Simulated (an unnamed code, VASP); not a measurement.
# Cross-check of BaZrO3 between VASP and the unnamed code, part 2 of 2

One calculation is typed for both programs; each brings its own data sets and cutoff. How far apart do they land? The cell is taken from a series of VASP runs on this material, whose earlier steps may have relaxed, scaled or displaced it; both programs get it as it stands.

VASP 6.6.1 and the unnamed code.

So far. Step 4 (Side by side): The walks stopped with -0.05 GPa left in the unnamed code and -0.02 GPa in VASP; each walk ends within a tolerance, so the volume difference is uncertain by about these residues over the bulk modulus, most in soft cells.

## (5) VASP: relaxation of cell and atoms, r2SCAN with rVV10

Level of this step: r2SCAN with rVV10; plane waves and PAW (Ba_sv, Zr_sv, O) (VASP).

The relaxed volume is the usual yardstick between codes: its relative difference is about their pressure difference at one cell divided by the bulk modulus.

Contents of INCAR:

```
SYSTEM = BaZrO3
PREC = Accurate
ENCUT = 520
EDIFF = 1E-07
NELM = 100
ISMEAR = 0
SIGMA = 0.03
LREAL = .FALSE.
ALGO = Normal
METAGGA = R2SCAN
LUSE_VDW = .TRUE.
IVDW_NL = 2
BPARAM = 11.95
CPARAM = 0.0093
LASPH = .TRUE.
NBANDS = 26
LORBIT = 11
LWAVE = .FALSE.
LCHARG = .FALSE.
KPAR = 4
IBRION = 2
NSW = 50
ISIF = 3
EDIFFG = -0.002
```

Contents of POSCAR:

```
BaZrO3
1.0
    4.1913400000      0.0000000000      0.0000000000
    0.0000000000      4.1913400000      0.0000000000
    0.0000000000      0.0000000000      4.1913400000
Ba Zr O
1 1 3
Direct
    0.0000000000      0.0000000000      0.0000000000
    0.5000000000      0.5000000000      0.5000000000
    0.5000000000      0.5000000000      0.0000000000
    0.5000000000      0.0000000000      0.5000000000
    0.0000000000      0.5000000000      0.5000000000
```

Contents of KPOINTS:

```
Automatic mesh
0
Gamma
6 6 6
0 0 0
```

PAW data sets: Ba_sv, Zr_sv and O (PBE family, release 64).

The run is started by

```sh
> mpirun -np 4 vasp_std
```

Numbers of over 12 decimals in the logs are rounded to 6 here.

The log of the run:

```text
[banner, memory and clock lines left out]
running    4 mpi-ranks, on    1 nodes
[...]
|                                                                             |
|               ----> ADVICE to this user running VASP <----                  |
|                                                                             |
|     You have switched on vdW-DFT.                                           |
|     This routine was written and supplied by Jiri Klimes. We recommend      |
|     that you carefully read and cite the following publications:            |
|       J. Klimes, D.R. Bowler, A. Michelides                                 |
|          J. Phys.: Cond Matt. 22 022201 (2010)                              |
|       J. Klimes, D.R. Bowler, A. Michelides                                 |
|          Phys. Rev. B. 83, 195131 (2011)                                    |
|     and references therein.                                                 |
|                                                                             |

[...]
DAV:   7    -0.841968138383E+02   -0.52299E-05   -0.53217E-06  1242   0.165E-02    0.637E-03
Total rVV10 correction in eV:      0.9060778    40.4481294
Total rVV10 correction in eV:      0.9060778    40.4481294
Total rVV10 correction in eV:      0.9060778    40.4481294
Total rVV10 correction in eV:      0.9060778    40.4481294
DAV:   8    -0.841968172627E+02   -0.34244E-05   -0.14533E-06  1386   0.764E-03    0.111E-03
Total rVV10 correction in eV:      0.9060788    40.4481294
Total rVV10 correction in eV:      0.9060788    40.4481294
Total rVV10 correction in eV:      0.9060788    40.4481294
Total rVV10 correction in eV:      0.9060788    40.4481294
DAV:   9    -0.841968172166E+02    0.46140E-07   -0.71354E-08   672   0.189E-03
Total rVV10 correction in eV:      0.9060808    40.4481294
Total rVV10 correction in eV:      0.9060808    40.4481294
Total rVV10 correction in eV:      0.9060808    40.4481294
Total rVV10 correction in eV:      0.9060808    40.4481294
Total rVV10 correction in eV:      0.9060783    40.4481294
Total rVV10 correction in eV:      0.9060783    40.4481294
Total rVV10 correction in eV:      0.9060783    40.4481294
Total rVV10 correction in eV:      0.9060783    40.4481294
   3 F= -.84196817E+02 E0= -.84196817E+02  d E =-.320034E-02
[...]
reached required accuracy - stopping structural energy minimisation
```

From OUTCAR (step 5):

```text
  Total        0.0000955      0.0000955      0.0000955      0.0000000     -0.0000000     -0.0000000
  in kB        0.0020586      0.0020586      0.0020586      0.0000000     -0.0000000     -0.0000000
  external PRESSURE =       0.0020586 kB  Pullay stress =       0.0000000 kB

 POSITION                                       TOTAL-FORCE (eV/Angst)
 -----------------------------------------------------------------------------------
      0.00000      0.00000      0.00000        -0.000000      0.000000      0.000000
      2.10202      2.10202      2.10202         0.000000      0.000000      0.000000
      2.10202      2.10202     -0.00000        -0.000000      0.000000      0.000000
      2.10202      0.00000      2.10202        -0.000000      0.000000      0.000000
      0.00000      2.10202      2.10202         0.000000      0.000000      0.000000
 -----------------------------------------------------------------------------------
    total drift:                                0.000000     -0.000000     -0.000000

  FREE ENERGIE OF THE ION-ELECTRON SYSTEM (eV)
  ---------------------------------------------------
  free  energy   TOTEN  =       -84.1968172166 eV

  energy  without entropy=      -84.1968172166  energy(sigma->0) =      -84.19681722

[... 2 parts as in an earlier step ...]

[... 2 further parts left out ...]
[key lines of the parts left out:]
E-fermi :   3.5459
```

## (6) the unnamed code: relaxation of cell and atoms, r2SCAN with rVV10

The same cell, functional, mesh and smearing now go to the unnamed code, which takes its cutoff from its data sets.

The cell is taken from a series of VASP runs on this material, whose earlier steps may have relaxed, scaled or displaced it; both programs get it as it stands.

Contents of input.yaml:

```yaml
crystal:
  lattice:
    - [4.19134, 0.0, 0.0]
    - [0.0, 4.19134, 0.0]
    - [0.0, 0.0, 4.19134]
  atoms:
    - { symbol: Ba, position: [0.0, 0.0, 0.0] }
    - { symbol: Zr, position: [0.5, 0.5, 0.5] }
    - { symbol: O, position: [0.5, 0.5, 0.0] }
    - { symbol: O, position: [0.5, 0.0, 0.5] }
    - { symbol: O, position: [0.0, 0.5, 0.5] }
hamiltonian:
  xc: r2scan
  pseudopotentials: { kind: paw }
  dispersion: rvv10
kpoints:
  mp_grid: { grid: [6, 6, 6] }
scf:
  occupations: { method: gaussian, width: 0.03 }
relax:
  f_tol: 0.01
  max_steps: 60
  cell: { stress_tol: 0.05 }
output:
  forces: true
  stress: true
```

The run is started by

```sh
> dft run input.yaml --threads 4 --pin off --max-ram 9216MiB --backend cpu --events-out ev --progress --plain --runs-dir out
```

The log of the run:

```text
[...]
Crystal: 5 atoms, lattice volume = 73.631 Å³
Basis set: ecut = 500 eV, 1863 PW (Γ), exchange–correlation on 144×144×144 points (64 copies of the dense FFT grid, shifted against one another)
Bands: 25, of which v1, the nominal top of the filled ones, is band 20 counted from 1 (19 counted from 0)
Symmetry: 48 space group operations
[...]
k-points: 20 of 216
[...]
P = ⅓ Tr σ = -0.0001 GPa (-0.001 kbar)
--- Relaxed structure (3 steps of the walk, 3 accepted, 1 SCFs on fresh bases) ---
[...]
cell:  # Å, volume = 73.7379 Å³
    - [4.193374, 0, 0]
    - [0, 4.193374, 0.0]
    - [0, 0.0, 4.193374]
  atoms:
    - { symbol: Ba, position: [0, 0, 0] }
    - { symbol: Zr, position: [0.5, 0.5, 0.5] }
    - { symbol: O, position: [0.5, 0.5, 0] }
    - { symbol: O, position: [0.5, 0, 0.5] }
    - { symbol: O, position: [0, 0.5, 0.5] }
[key lines of the parts left out:]
SCF converged after 4 iterations
Free energy (F): -11871.075680 eV
Fermi energy:    11.352382 eV
```

Run time: 6.7 s. Hardware: 4 threads of Arm Neoverse V2, shared host; peak memory 0.58 GiB.

## (7) Differences

What differs besides the data sets and the points named for the pairs above, as far as they apply: VASP keeps PBE cores, the unnamed code makes them for the functional; the cutoff is 500 eV in the unnamed code and 520 eV in VASP. Total energies have different zeros and are not compared.

Compared:

```csv
quantity,unnamed code,VASP,difference
volume (Å³),73.74,74.30,-0.76 %
"edge a after relaxation, in the typed setting (Å)",4.193,4.204,-0.25 %
```

The walks stopped with 0.00 GPa left in the unnamed code and 0.00 GPa in VASP; each walk ends within a tolerance, so the volume difference is uncertain by about these residues over the bulk modulus, most in soft cells.

## (8) What came out

| Item | Value |
| --- | --- |
| difference in volume (relaxation of cell and atoms, PBEsol) | -0.69 % |
| difference in volume (relaxation of cell and atoms, r2SCAN with rVV10) | -0.76 % |

**Reading.** The difference in volume is -0.76 % (relaxation of cell and atoms, r2SCAN with rVV10), within the 1.2 % picked in this series as the mark of a large difference, as far as the stopping tolerances let one tell. Such differences can come from data sets, numerical settings and the points named under the comparisons, not from the functional's error against experiment.

[Lines on the potential files, build, host, timing and source positions are cut from VASP's logs without a mark.]

[Logs are printed without paths, hosts, clocks, repeated set-up lines and the standing remarks that a program may print on its own settings, such as how far it seeks lower states.]

[Hosts, paths, dates, database ids (printed as entryN), source tags and the programs' standing remarks are cut or masked in the printed files.]
